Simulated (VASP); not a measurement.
# A few sheets of CdCl2: relaxation and electronic structure

Aim: model a few sheets of CdCl2 by a slab and find how far its highest filled level lies below the vacuum.

Main program and level: VASP 6.6.1; PBEsol; plane waves and PAW (Cl, Cd).

## (1) Set-up

The cell holds 6 atoms: 4 Cl and 2 Cd. Its edges and angles: a = 3.850 Å, b = 3.850 Å, c = 23.730 Å, α = 90.0°, β = 90.0°, γ = 120.0°. It derives from CdCl2. A few sheets cut from a layered arrangement of the crystal. Vacuum lies along c.

## (2) Relaxing the slab

All atoms relax at the fixed cell.

File INCAR:

```
SYSTEM = CdCl2
PREC = Normal
ENCUT = 300
EDIFF = 1E-05
NELM = 120
ISMEAR = 0
SIGMA = 0.05
LREAL = .FALSE.
ALGO = Fast
GGA = PS
NBANDS = 32
LORBIT = 11
LWAVE = .FALSE.
LCHARG = .FALSE.
KPAR = 2
IBRION = 2
NSW = 40
ISIF = 2
EDIFFG = -0.03
POTIM = 0.4
MAXMIX = 40
IDIPOL = 3
LDIPOL = .TRUE.
DIPOL = 0.5 0.5 0.5
```

File POSCAR:

```
CdCl2
1.0
    3.8500000000      0.0000000000      0.0000000000
   -1.9250000000      3.3341978050      0.0000000000
    0.0000000000      0.0000000000     23.7300000000
Cl Cd
4 2
Direct
    0.0000000000      0.0000000000      0.6839443740
    0.6666666670      0.3333333330      0.5613147910
    0.3333333330      0.6666666670      0.4386852090
    0.0000000000      0.0000000000      0.3160556260
    0.3333333330      0.6666666670      0.6226295830
    0.6666666670      0.3333333330      0.3773704170
```

File KPOINTS:

```
Automatic mesh
0
Gamma
9 9 1
0 0 0
```

Potentials, in the order of the species: Cl and Cd (PBE family, release 64).

On the command line:

```bash
$ mpirun -np 2 vasp_std
```

What it wrote:

```text
[banner, memory and clock lines left out]
running    2 mpi-ranks, on    1 nodes
 distrk:  each k-point on    1 cores,    2 groups
 distr:  one band on    1 cores,    1 groups

 POSCAR found type information on POSCAR ClCd
 POSCAR found :  2 types and       6 ions
|                                                                             |
|               ----> ADVICE to this user running VASP <----                  |
|                                                                             |
|     You enforced a specific xc type in the INCAR file but a different       |
|     [... a line on the potential file left out ...]
|     I HOPE YOU KNOW WHAT YOU ARE DOING!                                     |
|                                                                             |

 LDA part: xc-table for (Slater+PW92), standard interpolation
 POSCAR, INCAR and KPOINTS ok, starting setup
 FFT: planning ... GRIDC
 FFT: planning ... GRID_SOFT
 FFT: planning ... GRID
 WAVECAR not read
 entering main loop
       N       E                     dE             d eps       ncg     rms          rms(c)
DAV:   1     0.330404564775E+03    0.33040E+03   -0.17302E+04   848   0.867E+02
DAV:   2     0.159771243432E+02   -0.31443E+03   -0.30626E+03  1016   0.254E+02
DAV:   3    -0.172713024187E+02   -0.33248E+02   -0.33088E+02   848   0.807E+01
DAV:   4    -0.179466954658E+02   -0.67539E+00   -0.67350E+00   912   0.129E+01
DAV:   5    -0.179629495625E+02   -0.16254E-01   -0.16249E-01   928   0.199E+00    0.113E+01
RMM:   6    -0.168913439343E+02    0.10716E+01   -0.22076E+00   768   0.660E+00    0.951E+00
RMM:   7    -0.168284612464E+02    0.62883E-01   -0.11382E+00   768   0.375E+00    0.265E+00
RMM:   8    -0.167974468083E+02    0.31014E-01   -0.10863E-01   768   0.165E+00    0.797E-01
RMM:   9    -0.167990061106E+02   -0.15593E-02   -0.30021E-02   768   0.807E-01    0.287E-01
RMM:  10    -0.167990207428E+02   -0.14632E-04   -0.27526E-03   771   0.308E-01    0.177E-01
RMM:  11    -0.167998253800E+02   -0.80464E-03   -0.25205E-03   768   0.226E-01    0.133E-01
RMM:  12    -0.167996370239E+02    0.18836E-03   -0.48695E-04   768   0.116E-01    0.442E-02
RMM:  13    -0.167996971924E+02   -0.60169E-04   -0.16611E-04   706   0.572E-02    0.177E-02
RMM:  14    -0.167998886144E+02   -0.19142E-03   -0.12919E-04   632   0.411E-02    0.132E-02
RMM:  15    -0.167999083014E+02   -0.19687E-04   -0.29904E-05   544   0.208E-02    0.182E-02
RMM:  16    -0.167999111020E+02   -0.28006E-05   -0.16090E-05   475   0.133E-02
   1 F= -.16799911E+02 E0= -.16799911E+02  d E =-.167999E+02
 curvature:   0.00 expect dE= 0.000E+00 dE for cont linesearch  0.000E+00
 trial: gam= 0.00000 g(F)=  0.830E-02 g(S)=  0.000E+00 ort = 0.000E+00 (trialstep = 0.100E+01)
 search vector abs. value=  0.830E-02
 bond charge predicted
       N       E                     dE             d eps       ncg     rms          rms(c)
DAV:   1    -0.168054767292E+02   -0.55684E-02   -0.61931E-01   912   0.298E+00    0.457E-01
RMM:   2    -0.168076506945E+02   -0.21740E-02   -0.20078E-02   768   0.676E-01    0.388E-01
RMM:   3    -0.168073977564E+02    0.25294E-03   -0.27689E-03   768   0.281E-01    0.132E-01
RMM:   4    -0.168073629918E+02    0.34765E-04   -0.70485E-04   750   0.130E-01    0.827E-02
RMM:   5    -0.168073370047E+02    0.25987E-04   -0.49466E-04   697   0.884E-02    0.348E-02
RMM:   6    -0.168073322053E+02    0.47994E-05   -0.75217E-05   630   0.381E-02
   2 F= -.16807332E+02 E0= -.16807332E+02  d E =-.742110E-02
[...]
3 F= -.16814322E+02 E0= -.16814322E+02  d E =-.144106E-01
[...]
4 F= -.16817838E+02 E0= -.16817838E+02  d E =-.179267E-01
[...]
5 F= -.16818372E+02 E0= -.16818372E+02  d E =-.184609E-01
[...]
6 F= -.16818303E+02 E0= -.16818303E+02  d E =-.183918E-01
 curvature:  -2.12 expect dE=-0.441E-03 dE for cont linesearch -0.114E-04
 ZBRENT: accuracy reached
 trial: gam= 0.05048 g(F)=  0.208E-03 g(S)=  0.000E+00 ort =-0.211E-03 (trialstep = 0.171E+01)
 search vector abs. value=  0.208E-03
 bond charge predicted
       N       E                     dE             d eps       ncg     rms          rms(c)
DAV:   1    -0.168184807924E+02   -0.16902E-03   -0.23063E-01   848   0.227E+00    0.804E-02
RMM:   2    -0.168188858999E+02   -0.40511E-03   -0.23878E-03   768   0.244E-01    0.322E-01
RMM:   3    -0.168188938855E+02   -0.79857E-05   -0.12692E-03   768   0.160E-01    0.110E-01
RMM:   4    -0.168185388619E+02    0.35502E-03   -0.73910E-04   768   0.998E-02    0.112E-01
RMM:   5    -0.168185632907E+02   -0.24429E-04   -0.89343E-04   745   0.977E-02    0.142E-01
RMM:   6    -0.168185744572E+02   -0.11167E-04   -0.12329E-04   603   0.548E-02    0.125E-01
RMM:   7    -0.168185590945E+02    0.15363E-04   -0.15140E-05   458   0.218E-02    0.927E-02
RMM:   8    -0.168185407124E+02    0.18382E-04   -0.33158E-05   574   0.199E-02    0.725E-02
RMM:   9    -0.168185405459E+02    0.16647E-06   -0.60270E-05   589   0.243E-02
   7 F= -.16818541E+02 E0= -.16818541E+02  d E =-.237630E-03
 trial-energy change:   -0.000238  1 .order   -0.000232   -0.000337   -0.000128
 step:   2.7571(harm=  2.7571)  dis= 0.00544  next Energy=   -16.818575 (dE=-0.272E-03)
 reached required accuracy - stopping structural energy minimisation
```

Run time: 38 s. Hardware: 2 MPI ranks of Intel Xeon 6975P-C (Granite Rapids), shared host; peak memory 0.38 GiB.

Lines that name or quote the potential files are left out of all logs, and their timing lines are given in words.

From OUTCAR (step 2):

```text
ion  position               nearest neighbor table
   1  0.000  0.000  0.684-   5 2.66   5 2.66   5 2.66
   2  0.667  0.333  0.561-   5 2.66   5 2.66   5 2.66
   3  0.333  0.667  0.439-   6 2.66   6 2.66   6 2.66
   4  0.000  0.000  0.316-   6 2.66   6 2.66   6 2.66
   5  0.333  0.667  0.623-   1 2.66   1 2.66   1 2.66   2 2.66   2 2.66   2 2.66
   6  0.667  0.333  0.377-   4 2.66   4 2.66   4 2.66   3 2.66   3 2.66   3 2.66

  LATTYP: Found a hexagonal cell.
 ALAT       =     3.8500000000
 C/A-ratio  =     6.1636363636

 Subroutine GETGRP returns: Found 12 space group operations
 (whereof 12 operations were pure point group operations)

The static configuration has the point symmetry D_3d.

 Found     12 irreducible k-points:

   k-points           NKPTS =     12   k-points in BZ     NKDIM =     12   number of bands    NBANDS=     32

   dimension x,y,z NGX =    16 NGY =   16 NGZ =  108
   dimension x,y,z NGXF=    32 NGYF=   32 NGZF=  216

   ENCUT  =  300.0 eV  22.05 Ry    4.70 a.u.   5.44  5.44 33.51*2*pi/ulx,y,z

   NELECT =      52.0000    total number of electrons

 k-points in reciprocal lattice and weights: Automatic mesh
   0.00000000  0.00000000  0.00000000       0.012
   0.11111111 -0.00000000  0.00000000       0.074
   0.22222222  0.00000000  0.00000000       0.074
   0.33333333  0.00000000  0.00000000       0.074
   0.44444444  0.00000000  0.00000000       0.074
   0.11111111  0.11111111  0.00000000       0.074
   0.22222222  0.11111111  0.00000000       0.148
   0.33333333  0.11111111  0.00000000       0.148
   0.44444444  0.11111111  0.00000000       0.074
   0.22222222  0.22222222  0.00000000       0.074
   0.33333333  0.22222222  0.00000000       0.148
   0.33333333  0.33333333  0.00000000       0.025

 dipolmoment           0.000000      0.000000      0.000000 electrons x Angstroem

 average (electrostatic) potential at core
       1 -97.9095       2 -97.9390       3 -97.9390       4 -97.9095       5 -43.3460
       6 -43.3460

 E-fermi :  -4.0257

 k-point     1 :       0.0000    0.0000    0.0000
  band No.  band energies     occupation
    ...
     22      -4.6359      2.00000
     23      -4.3256      2.00000
     24      -4.3253      2.00000
     25      -4.2751      2.00000
     26      -4.2747      2.00000
     27      -0.5506      0.00000
     28      -0.0114      0.00000
     29       1.8299      0.00000
     30       1.8450      0.00000
     31       3.3454      0.00000
    ...

 k-point     2 :       0.1111   -0.0000    0.0000
  band No.  band energies     occupation
    ...
     22      -4.6653      2.00000
     23      -4.5512      2.00000
     24      -4.4746      2.00000
     25      -4.3431      2.00000
     26      -4.2812      2.00000
     27      -0.1755      0.00000
     28       0.2431      0.00000
     29       2.2313      0.00000
     30       2.2651      0.00000
     31       3.4649      0.00000
    ...

 k-point     3 :       0.2222    0.0000    0.0000
  band No.  band energies     occupation
    ...
     22      -4.9948      2.00000
     23      -4.8805      2.00000
     24      -4.4310      2.00000
     25      -4.3724      2.00000
     26      -4.2878      2.00000
     27       0.4966      0.00000
     28       0.6471      0.00000
     29       2.6817      0.00000
     30       2.9745      0.00000
     31       3.7435      0.00000
    ...

  Total       -0.4670403     -0.4670403     -0.0650397      0.0000000      0.0000000      0.0000000
  in kB       -2.4564908     -2.4564909     -0.3420892      0.0000000      0.0000000      0.0000000
  external PRESSURE =      -1.7516903 kB  Pullay stress =       0.0000000 kB

  energy-cutoff  :      300.00
  volume of cell :      304.61
      direct lattice vectors                 reciprocal lattice vectors
     3.850000000  0.000000000  0.000000000     0.259740260  0.149961109  0.000000000
    -1.925000000  3.334197805  0.000000000     0.000000000  0.299922218  0.000000000
     0.000000000  0.000000000 23.730000000     0.000000000  0.000000000  0.042140750

 POSITION                                       TOTAL-FORCE (eV/Angst)
 -----------------------------------------------------------------------------------
      0.00000      0.00000     16.19559        -0.000000     -0.000000      0.019089
      1.92500      1.11140     13.36688         0.000000     -0.000000      0.003763
     -0.00000      2.22280     10.36312        -0.000000      0.000000     -0.003763
      0.00000      0.00000      7.53441        -0.000000      0.000000     -0.019089
     -0.00000      2.22280     14.77811        -0.000000     -0.000000      0.021234
      1.92500      1.11140      8.95189        -0.000000      0.000000     -0.021234
 -----------------------------------------------------------------------------------
    total drift:                                0.000000     -0.000000      0.000000

  FREE ENERGIE OF THE ION-ELECTRON SYSTEM (eV)
  ---------------------------------------------------
  free  energy   TOTEN  =       -16.8185405459 eV

  energy  without entropy=      -16.8185405459  energy(sigma->0) =      -16.81854055

 reached required accuracy - stopping structural energy minimisation

 vacuum level on the upper side and lower side of the slab         3.365         3.365

 total charge
# of ion       s       p       d       tot
------------------------------------------
    1        1.593   3.486   0.000   5.079
    2        1.593   3.485   0.000   5.078
    3        1.593   3.485   0.000   5.078
    4        1.593   3.486   0.000   5.079
    5        0.337   0.249   9.588  10.175
    6        0.337   0.249   9.588  10.175
--------------------------------------------------
tot          7.046  14.440  19.177  40.663

[... 3 further parts left out ...]
```

CONTCAR:

```
CdCl2
   1.00000000000000
     3.8500000000000001    0.0000000000000000    0.0000000000000000
    -1.9250000000000000    3.3341978050000001    0.0000000000000000
     0.0000000000000000    0.0000000000000000   23.7300000000000004
  Cl              Cd
     4     2
Direct
     0.0000000000000000    0.0000000000000000    0.6824942944079727
     0.6666666670000012    0.3333333329999988    0.5632902309619643
     0.3333333329999988    0.6666666670000012    0.4367097690380359
     0.0000000000000000    0.0000000000000000    0.3175057055920273
     0.3333333329999988    0.6666666670000012    0.6227605466678166
     0.6666666670000012    0.3333333329999988    0.3772394533321832
```

The gap is read on the k-mesh alone, so it is an upper bound where the band edges lie off the mesh. The PAW data sets were made with PBE, which is usual practice but a small mismatch for other functionals. The run keeps the 12 symmetry operations of its start, so it cannot find a distortion of lower symmetry.

Step by step:

| step | energy less that of the first step (eV) | largest force (eV/Å) |
| --- | --- | --- |
| 1 | 0.0000 | 0.2649 |
| 2 | -0.0074 | 0.1974 |
| 3 | -0.0144 | 0.1236 |
| 4 | -0.0179 | 0.0559 |
| 5 | -0.0185 | 0.0502 |
| 6 | -0.0184 | 0.0512 |
| 7 | -0.0186 | 0.0212 |

The atoms that moved most (Å):

| atom | dx | dy | dz | length |
| --- | --- | --- | --- | --- |
| Cl2 | 0.000 | 0.000 | 0.047 | 0.047 |
| Cl3 | 0.000 | 0.000 | -0.047 | 0.047 |
| Cl4 | 0.000 | 0.000 | 0.034 | 0.034 |
| Cl1 | 0.000 | 0.000 | -0.034 | 0.034 |

The relaxed structure:

```cif
data_structure
_symmetry_space_group_name_H-M 'P 1'
_symmetry_Int_Tables_number 1
_cell_length_a 3.8500
_cell_length_b 3.8500
_cell_length_c 23.7300
_cell_angle_alpha 90.000
_cell_angle_beta 90.000
_cell_angle_gamma 120.000
_cell_volume 304.61
loop_
_atom_site_label
_atom_site_type_symbol
_atom_site_fract_x
_atom_site_fract_y
_atom_site_fract_z
_atom_site_occupancy
Cl1 Cl 0.00000 0.00000 0.68249 1
Cl2 Cl 0.66667 0.33333 0.56329 1
Cl3 Cl 0.33333 0.66667 0.43671 1
Cl4 Cl 0.00000 0.00000 0.31751 1
Cd5 Cd 0.33333 0.66667 0.62276 1
Cd6 Cd 0.66667 0.33333 0.37724 1
```

Numbers from this step:

```yaml
electronic_cycles: 58
electrons: 52
free_energy_toten: -16.82 eV
fermi_energy: -4.026 eV
labelled_metallic_from_the_levels_on_this_mesh: no
dipole_moment: 0, 0, 0 e·Å
gap_on_the_k_mesh: 3.724 eV
least_direct_gap_on_the_k_mesh: 3.724 eV
```

The run ended after 7 ionic steps, 0.019 eV below its first step, once the forces on the free atoms met EDIFFG = -0.03.

Only the dipole across the slab is computed (IDIPOL = 3); zeros along the plane are no results.

[end of part 1 of 3]

[Lines on the potential files, build, host, timing and source positions are cut from VASP's logs without a mark.]

[Logs are printed without paths, hosts, clocks, repeated set-up lines and the standing remarks that a program may print on its own settings, such as how far it seeks lower states.]

[Hosts, paths, dates, database ids (printed as entryN), source tags and the programs' standing remarks are cut or masked in the printed files.]

[In band tables of VASP the shares of atoms and orbitals are scaled to a sum of 1 inside the atoms' spheres.]

[Runs that stopped without an error message from VASP are left out.]
